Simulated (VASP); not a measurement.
# Ti3Sn (P6_3/mmc) in VASP: further runs, part 2 of 2

VASP 6.6.1. The steps go on from the part before.

## (3) Single point, r2SCAN

This run uses another cell than the first one, of 17.04 Å³/atom.

POSCAR

```
Ti3Sn
1.0
    5.8051505877      0.0000000000      0.0000000000
   -2.9025752939      5.0274080744      0.0000000000
    0.0000000000      0.0000000000      4.6701175537
Ti Sn
6 2
Direct
    0.1642510000      0.3285020000      0.7500000000
    0.6714980000      0.8357490000      0.7500000000
    0.1642510000      0.8357490000      0.7500000000
    0.8357490000      0.6714980000      0.2500000000
    0.3285020000      0.1642510000      0.2500000000
    0.8357490000      0.1642510000      0.2500000000
    0.6666666667      0.3333333333      0.7500000000
    0.3333333333      0.6666666667      0.2500000000
```

INCAR.step1

```
SYSTEM = Ti3Sn
ALGO = Normal ; EDIFF = 1E-4
ENCUT = 520 ; GGA = PE
ISMEAR = -1 ; LASPH = .TRUE.
LCHARG = .FALSE. ; LREAL = .FALSE.
LWAVE = .TRUE. ; NBANDS = 60
NELM = 100 ; PREC = Accurate
SIGMA = 0.1
```

INCAR.step2

```
SYSTEM = Ti3Sn
ALGO = Normal ; EDIFF = 1E-7
ENCUT = 520 ; ISIF = 2
ISMEAR = -1 ; ISTART = 1
LASPH = .TRUE. ; LCHARG = .FALSE.
LMIXTAU = .TRUE. ; LREAL = .FALSE.
LWAVE = .FALSE. ; METAGGA = R2SCAN
NBANDS = 60 ; NELM = 100
PREC = Accurate ; SIGMA = 0.1
```

KPOINTS

```
k-points
0
G
  5 5 6
  0 0 0
```

Potentials or basis: VASP PAW PBE potentials, release 64 (Ti_sv, Sn_d).

Command:

```sh
$ cat potpaw_PBE.64/Ti_sv/POTCAR potpaw_PBE.64/Sn_d/POTCAR > POTCAR
$ cp INCAR.step1 INCAR
$ mpirun -np 1 vasp_std > vasp.out
$ cp INCAR.step2 INCAR
$ mpirun -np 1 vasp_std > vasp.out
```

OUTCAR:

```text
SYSTEM = Ti3Sn
   EDIFF = 1E-7
   ENCUT = 520
   ISIF = 2
   ISMEAR = -1
   ISTART = 1
   LASPH = .TRUE.
   LREAL = .FALSE.
   METAGGA = R2SCAN
   NELM = 100
   PREC = Accurate

 ion  position               nearest neighbor table
   1  0.164  0.329  0.750-   6 2.86   6 2.86   5 2.86   5 2.86   2 2.86   3 2.86   8 2.89   8 2.89
                             7 2.90   7 2.90
   2  0.671  0.836  0.750-   4 2.86   4 2.86   6 2.86   6 2.86   3 2.86   1 2.86   8 2.89   8 2.89
                             7 2.90   7 2.90
   3  0.164  0.836  0.750-   4 2.86   4 2.86   5 2.86   5 2.86   2 2.86   1 2.86   8 2.89   8 2.89
                             7 2.90   7 2.90
   4  0.836  0.671  0.250-   3 2.86   3 2.86   2 2.86   2 2.86   5 2.86   6 2.86   7 2.89   7 2.89
                             8 2.90   8 2.90
   5  0.329  0.164  0.250-   1 2.86   1 2.86   3 2.86   3 2.86   6 2.86   4 2.86   7 2.89   7 2.89
                             8 2.90   8 2.90
   6  0.836  0.164  0.250-   1 2.86   1 2.86   2 2.86   2 2.86   5 2.86   4 2.86   7 2.89   7 2.89
                             8 2.90   8 2.90
   7  0.667  0.333  0.750-   6 2.89   6 2.89   5 2.89   5 2.89   4 2.89   4 2.89   1 2.90   1 2.90
                             2 2.90   3 2.90   3 2.90   2 2.90
[... 207 lines left out ...]
      3     -48.9295      2.00000
      4     -48.9180      2.00000
      5     -48.8783      2.00000
      6     -48.8783      2.00000
[... 1249 lines left out ...]
     59      11.9080      0.00000
     60      11.9080      0.00000

------------------------ aborting loop because EDIFF is reached ----------------------------------------

  FORCE on cell =-STRESS in cart. coord.  units (eV):
  Direction    XX          YY          ZZ          XY          YZ          ZX
  --------------------------------------------------------------------------------------
  -------------------------------------------------------------------------------------
  Total        5.6216456      5.6216460      6.0878259     -0.0000000      0.0000000      0.0000000
  in kB       66.0828258     66.0828309     71.5628066     -0.0000000      0.0000000      0.0000000
  external PRESSURE =      67.9094878 kB  Pullay stress =       0.0000000 kB

 VOLUME and BASIS-vectors are now :
 -----------------------------------------------------------------------------
  energy-cutoff  :      520.00
  volume of cell :      136.30
      direct lattice vectors                 reciprocal lattice vectors
     5.805150588  0.000000000  0.000000000     0.172260820  0.099454827  0.000000000
    -2.902575294  5.027408074  0.000000000     0.000000000  0.198909654  0.000000000
     0.000000000  0.000000000  4.670117554     0.000000000  0.000000000  0.214127372

 POSITION                                       TOTAL-FORCE (eV/Angst)
 -----------------------------------------------------------------------------------
     -0.00000      1.65151      3.50259        -0.000000      0.044065     -0.000000
      1.47232      4.20165      3.50259        -0.038161     -0.022032      0.000000
     -1.47232      4.20165      3.50259         0.038161     -0.022032      0.000000
      2.90258      3.37589      1.16753         0.000000     -0.044065      0.000000
      1.43025      0.82576      1.16753         0.038161      0.022032     -0.000000
      4.37490      0.82576      1.16753        -0.038161      0.022032     -0.000000
      2.90258      1.67580      3.50259        -0.000000     -0.000000      0.000000
     -0.00000      3.35161      1.16753         0.000000      0.000000      0.000000
 -----------------------------------------------------------------------------------
    total drift:                               -0.000001      0.000001     -0.000000

  FREE ENERGIE OF THE ION-ELECTRON SYSTEM (eV)
  ---------------------------------------------------
  free  energy   TOTEN  =      -129.7996336054 eV

  energy  without entropy=     -129.5495148089  energy(sigma->0) =     -129.67457421
```

Run time: 20 min. Hardware: 1 thread of Oxide Virtual Turin-like, shared host; peak memory 0.34 GiB.

What came out:

```
Free energy            : -129.7996 eV
Pressure               : 6.8 GPa
Largest force          : 0.044 eV/Å
Band gap on the k mesh : zero (bands 50 and 51 overlap by 0.44 eV)
```

Forces on the atoms (eV/Å):
```
Ti   0.000  0.044  0.000
Ti  -0.038 -0.022  0.000
Ti   0.038 -0.022  0.000
Ti   0.000 -0.044  0.000
Ti   0.038  0.022  0.000
Ti  -0.038  0.022  0.000
Sn   0.000  0.000  0.000
Sn   0.000  0.000  0.000
```

Caveat: the cell stands under pressure; the PAW data sets were made with another functional, which shifts forces and pressure a little; spin-orbit coupling is left out, which moves the levels of the heavy elements.

## (4) Single point, r2SCAN

This run uses another cell than the first one, of 17.52 Å³/atom.

POSCAR, as its differences from that of step 3:

```diff
@@ -2,5 +2,5 @@
 1.0
-    5.8051505877      0.0000000000      0.0000000000
-   -2.9025752939      5.0274080744      0.0000000000
-    0.0000000000      0.0000000000      4.6701175537
+    5.8591550897      0.0000000000      0.0000000000
+   -2.9295775449      5.0741773469      0.0000000000
+    0.0000000000      0.0000000000      4.7135630025
 Ti Sn
```

INCAR.step1

```
ALGO     = Normal         # electronic algorithm
EDIFF    = 1E-4           # SCF threshold, eV
ENCUT    = 520            # plane-wave cutoff, eV
GGA      = PE             # functional
ISMEAR   = -1             # smearing method
LASPH    = T              # aspherical terms in the spheres
LCHARG   = F              # write CHGCAR
LREAL    = F              # projectors in reciprocal space
LWAVE    = T              # write WAVECAR
NBANDS   = 60             # bands
NELM     = 100            # most SCF steps
PREC     = Accurate       # precision mode
SIGMA    = 0.1            # smearing width, eV
```

INCAR.step2

```
ALGO     = Normal         # electronic algorithm
EDIFF    = 1E-6           # SCF threshold, eV
ENCUT    = 520            # plane-wave cutoff, eV
ISIF     = 2              # what is computed and relaxed
ISMEAR   = -1             # smearing method
ISTART   = 1            
LASPH    = T              # aspherical terms in the spheres
LCHARG   = F              # write CHGCAR
LMIXTAU  = T            
LREAL    = F              # projectors in reciprocal space
LWAVE    = F              # write WAVECAR
METAGGA  = R2SCAN         # meta-GGA
NBANDS   = 60             # bands
NELM     = 100            # most SCF steps
PREC     = Accurate       # precision mode
SIGMA    = 0.1            # smearing width, eV
```

KPOINTS

```
k-points
0
Gamma
  5 5 6
```

Potentials or basis: VASP PAW PBE potentials, release 64 (Ti_sv, Sn_d).

Command:

```sh
$ cat potpaw_PBE.64/Ti_sv/POTCAR potpaw_PBE.64/Sn_d/POTCAR > POTCAR
$ cp INCAR.step1 INCAR
$ mpirun -np 1 vasp_std > vasp.out
$ cp INCAR.step2 INCAR
$ mpirun -np 1 vasp_std > vasp.out
```

OUTCAR:

```text
EDIFF = 1E-6
   ENCUT = 520
   ISIF = 2
   ISMEAR = -1
   ISTART = 1
   LASPH = T
   LREAL = F
   METAGGA = R2SCAN
   NELM = 100
   PREC = Accurate

 ion  position               nearest neighbor table
   1  0.164  0.329  0.750-   6 2.89   6 2.89   5 2.89   5 2.89   2 2.89   3 2.89   8 2.92   8 2.92
                             7 2.93   7 2.93
   2  0.671  0.836  0.750-   4 2.89   4 2.89   6 2.89   6 2.89   3 2.89   1 2.89   8 2.92   8 2.92
                             7 2.93   7 2.93
   3  0.164  0.836  0.750-   4 2.89   4 2.89   5 2.89   5 2.89   2 2.89   1 2.89   8 2.92   8 2.92
                             7 2.93   7 2.93
   4  0.836  0.671  0.250-   3 2.89   3 2.89   2 2.89   2 2.89   5 2.89   6 2.89   7 2.92   7 2.92
                             8 2.93   8 2.93
   5  0.329  0.164  0.250-   1 2.89   1 2.89   3 2.89   3 2.89   6 2.89   4 2.89   7 2.92   7 2.92
                             8 2.93   8 2.93
   6  0.836  0.164  0.250-   1 2.89   1 2.89   2 2.89   2 2.89   5 2.89   4 2.89   7 2.92   7 2.92
                             8 2.93   8 2.93
   7  0.667  0.333  0.750-   6 2.92   6 2.92   5 2.92   5 2.92   4 2.92   4 2.92   1 2.93   1 2.93
                             2 2.93   3 2.93   3 2.93   2 2.93
   8  0.333  0.667  0.250-   3 2.92   3 2.92   2 2.92   2 2.92   1 2.92   1 2.92   4 2.93   4 2.93
                             5 2.93   6 2.93   6 2.93   5 2.93

  LATTYP: Found a hexagonal cell.
 ALAT       =     5.8591550897
 C/A-ratio  =     0.8044782789

  Lattice vectors:

 A1 = (   5.8591550897,   0.0000000000,   0.0000000000)
 A2 = (  -2.9295775449,   5.0741773469,   0.0000000000)
 A3 = (   0.0000000000,   0.0000000000,   4.7135630025)

Analysis of symmetry for initial positions (statically):
=====================================================================
 Subroutine PRICEL returns:
 Original cell was already a primitive cell.

 Routine SETGRP: Setting up the symmetry group for a
 hexagonal supercell.

 Subroutine GETGRP returns: Found 24 space group operations
 (whereof 12 operations were pure point group operations)
 out of a pool of 24 trial point group operations.

The static configuration has the point symmetry D_3d.
 The point group associated with its full space group is D_6h.

Analysis of symmetry for dynamics (positions and initial velocities):
=====================================================================
 Subroutine PRICEL returns:
 Original cell was already a primitive cell.

 Routine SETGRP: Setting up the symmetry group for a
 hexagonal supercell.

 Subroutine GETGRP returns: Found 24 space group operations
 (whereof 12 operations were pure point group operations)
 out of a pool of 24 trial point group operations.

The dynamic configuration has the point symmetry D_3d.
 The point group associated with its full space group is D_6h.

 Subroutine INISYM returns: Found 24 space group operations
 (whereof 12 operations are pure point group operations),
 and found     1 'primitive' translations

----------------------------------------------------------------------------------------

                                     Primitive cell

  volume of cell :     140.1361

  direct lattice vectors                    reciprocal lattice vectors
     5.859155090  0.000000000  0.000000000     0.170673072  0.098538140  0.000000000
[... 60 lines left out ...]
  0.000000  0.000000  0.166667      2.000000
[... 12 lines left out ...]
  0.200000  0.200000  0.500000      6.000000
  0.400000  0.200000  0.500000      6.000000
   k-points           NKPTS =     20   k-points in BZ     NKDIM =     20   number of bands    NBANDS=     60
   number of dos      NEDOS =    301   number of ions     NIONS =      8
   total plane-waves  NPLWV =  82944
   dimension x,y,z NGX =    48 NGY =   48 NGZ =   36
   dimension x,y,z NGXF=    96 NGYF=   96 NGZF=   72
   ions per type =               6   2
   NGX,Y,Z   is equivalent  to a cutoff of  13.62, 13.62, 12.70 a.u.
   NGXF,Y,Z  is equivalent  to a cutoff of  27.24, 27.24, 25.39 a.u.
 SYSTEM =  unknown system
   PREC   = accura    normal or accurate (medium, high low for compatibility)
   ISTART =      1    job   : 0-new  1-cont  2-samecut
   ICHARG =      0    charge: 1-file 2-atom 10-const
   ISPIN  =      1    spin polarized calculation?
   LNONCOLLINEAR =      F non collinear calculations
   LSORBIT =      F    spin-orbit coupling
   LASPH  =      T    aspherical Exc in radial PAW
   ENCUT  =  520.0 eV  38.22 Ry    6.18 a.u.  10.89 10.89  8.76*2*pi/ulx,y,z
   NELM   =    100;   NELMIN=  2; NELMDL=  0     # of ELM steps
   EDIFF  = 0.1E-05   stopping-criterion for ELM
   LREAL  =      F    real-space projection
   EDIFFG = 0.1E-04   stopping-criterion for IOM
   NSW    =      0    number of steps for IOM
   IBRION =     -1    ionic relax: 0-MD 1-quasi-New 2-CG
   NFREE  =      0    steps in history (QN), initial steepest desc. (CG)
   ISIF   =      2    stress and relaxation
   ISYM   =      2    0-nonsym 1-usesym 2-fastsym
   POTIM  = 0.5000    time-step for ionic-motion
   TEBEG  =    0.0;   TEEND  =   0.0 temperature during run
   PSTRESS=    0.0 pullay stress
   NELECT =     100.0000    total number of electrons
   NUPDOWN=      -1.0000    fix difference up-down
   EMIN   =  10.00;   EMAX   =-10.00  energy-range for DOS
   EFERMI =   0.00;   METHOD = LEGACY
   ISMEAR =    -1;   SIGMA  =   0.10  broadening in eV -4-tet -1-fermi 0-gaus
   EFERMI_NEDOS =   21; number of points for ismear=-14 and -15
   IALGO  =     38    algorithm
   IMIX   =      4    mixing-type and parameters
     AMIX     =   0.40;   BMIX     =  1.00
     AMIX_MAG =   1.60;   BMIX_MAG =  1.00
  volume/ion in A,a.u.               =      17.52       118.21
  Fermi-wavevector in a.u.,A,eV,Ry     =   1.462934  2.764545 29.118876  2.140177
  Thomas-Fermi vector in A             =   2.579089
   LORBIT       =      0    0 simple, 1 ext, 2 COOP (PROOUT), +10 PAW based schemes
   METAGGA = R2SCAN    functional components
   LHFCALC =     F    Hartree Fock is set to
   AEXX    =    0.0000 exact exchange contribution
   IVDW    =     0    specifies the selected vdW correction
   LEPSILON=     F    determine dielectric tensor
   LRPA    =     F    only Hartree local field effects (RPA)
 non-spin polarized calculation
  energy-cutoff  :      520.00
  volume of cell :      140.14
 maximum number of plane-waves:      3785
 NGX is ok and might be reduce to    48
   NGX = 21   NGY = 21   NGZ = 17

 number of electron      99.9999978 magnetization

 Free energy of the ion-electron system (eV)
  ---------------------------------------------------
  ext. energy  EPLUGINS =         0.00000000
  ---------------------------------------------------
  free energy    TOTEN  =      -129.91622894 eV

  energy without entropy =     -129.65791303  energy(sigma->0) =     -129.78707099

 E-fermi :   9.7442     XC(G=0): -12.7308

 val. band max:        9.7387352331   @ k =   0.2000   0.0000   0.3333
 cond. band min:       9.7535876753   @ k =   0.4000   0.2000   0.3333
 fundamental gap:      0.0148524422
 Fermi energy:         9.7442472830

 k-point     1 :       0.0000    0.0000    0.0000
  band No.  band energies     occupation
      1     -49.4182      2.00000
      2     -49.3338      2.00000
      3     -49.3338      2.00000
      4     -49.3234      2.00000
      5     -49.2880      2.00000
      6     -49.2880      2.00000
[... 1249 lines left out ...]
     59      11.5152      0.00000
     60      11.5152      0.00000

------------------------ aborting loop because EDIFF is reached ----------------------------------------

  FORCE on cell =-STRESS in cart. coord.  units (eV):
  Direction    XX          YY          ZZ          XY          YZ          ZX
  --------------------------------------------------------------------------------------
  -------------------------------------------------------------------------------------
  Total        2.3644741      2.3644743      2.7585374     -0.0000000      0.0000000      0.0000000
  in kB       27.0330587     27.0330608     31.5383888     -0.0000000      0.0000000      0.0000000
  external PRESSURE =      28.5348361 kB  Pullay stress =       0.0000000 kB

 VOLUME and BASIS-vectors are now :
 -----------------------------------------------------------------------------
  energy-cutoff  :      520.00
  volume of cell :      140.14
      direct lattice vectors                 reciprocal lattice vectors
     5.859155090  0.000000000  0.000000000     0.170673072  0.098538140  0.000000000
    -2.929577545  5.074177347  0.000000000     0.000000000  0.197076281  0.000000000
     0.000000000  0.000000000  4.713563002     0.000000000  0.000000000  0.212153736

 POSITION                                       TOTAL-FORCE (eV/Angst)
 -----------------------------------------------------------------------------------
     -0.00000      1.66688      3.53517        -0.000000      0.033635      0.000000
      1.48602      4.24074      3.53517        -0.029128     -0.016817      0.000000
     -1.48602      4.24074      3.53517         0.029128     -0.016817     -0.000000
      2.92958      3.40730      1.17839         0.000000     -0.033635     -0.000000
      1.44356      0.83344      1.17839         0.029128      0.016817     -0.000000
      4.41560      0.83344      1.17839        -0.029128      0.016817      0.000000
      2.92958      1.69139      3.53517        -0.000000     -0.000000      0.000000
     -0.00000      3.38278      1.17839         0.000000     -0.000000      0.000000
 -----------------------------------------------------------------------------------
    total drift:                               -0.000001      0.000000     -0.000000

  FREE ENERGIE OF THE ION-ELECTRON SYSTEM (eV)
  ---------------------------------------------------
  free  energy   TOTEN  =      -129.9162289424 eV

  energy  without entropy=     -129.6579130316  energy(sigma->0) =     -129.78707099
```

Wall time 17 min (1 thread of Oxide Virtual Turin-like, shared host); peak memory 0.35 GiB.

What came out:

```yaml
Free_energy: -129.9162 eV
Pressure: 2.9 GPa
Largest_force: 0.034 eV/Å
Band_gap_on_the_k_mesh: zero (bands 50 and 51 overlap by 0.43 eV)
```

Forces in eV/Å, atoms in the order of the input:
```
Ti   0.000  0.034  0.000
Ti  -0.029 -0.017  0.000
Ti   0.029 -0.017  0.000
Ti   0.000 -0.034  0.000
Ti   0.029  0.017  0.000
Ti  -0.029  0.017  0.000
Sn   0.000  0.000  0.000
Sn   0.000  0.000  0.000
```

Caveat: the PAW data sets were made with another functional, which shifts forces and pressure a little; spin-orbit coupling is left out, which moves the levels of the heavy elements.

## (5) Overview

| cell | gap on the mesh (eV) | pressure (GPa) | largest force (eV/Å) |
| --- | --- | --- | --- |
| a = 5.750, b = 5.750, c = 4.626 Å, angles 90.0, 90.0, 120.0°, 8 atoms | none | 11.3 | 0.05 |
| a = 5.805, b = 5.805, c = 4.670 Å, angles 90.0, 90.0, 120.0°, 8 atoms | none | 6.8 | 0.04 |
| a = 5.859, b = 5.859, c = 4.714 Å, angles 90.0, 90.0, 120.0°, 8 atoms | none | 2.9 | 0.03 |

Alike in all rows: task single point; level r2SCAN; potentials or basis VASP PAW PBE potentials, release 64 (Ti_sv, Sn_d); no spin polarisation; k mesh 5 × 5 × 6; cutoff (eV) 520; smearing fermi-dirac 0.1 eV.

Caveats: the PAW data sets were made with another functional, which shifts forces and pressure a little; spin-orbit coupling is left out, which moves the levels of the heavy elements; the cell stands under pressure (at least some runs).

Total energies depend on the potentials used, so only differences within one code and one set of settings carry meaning.
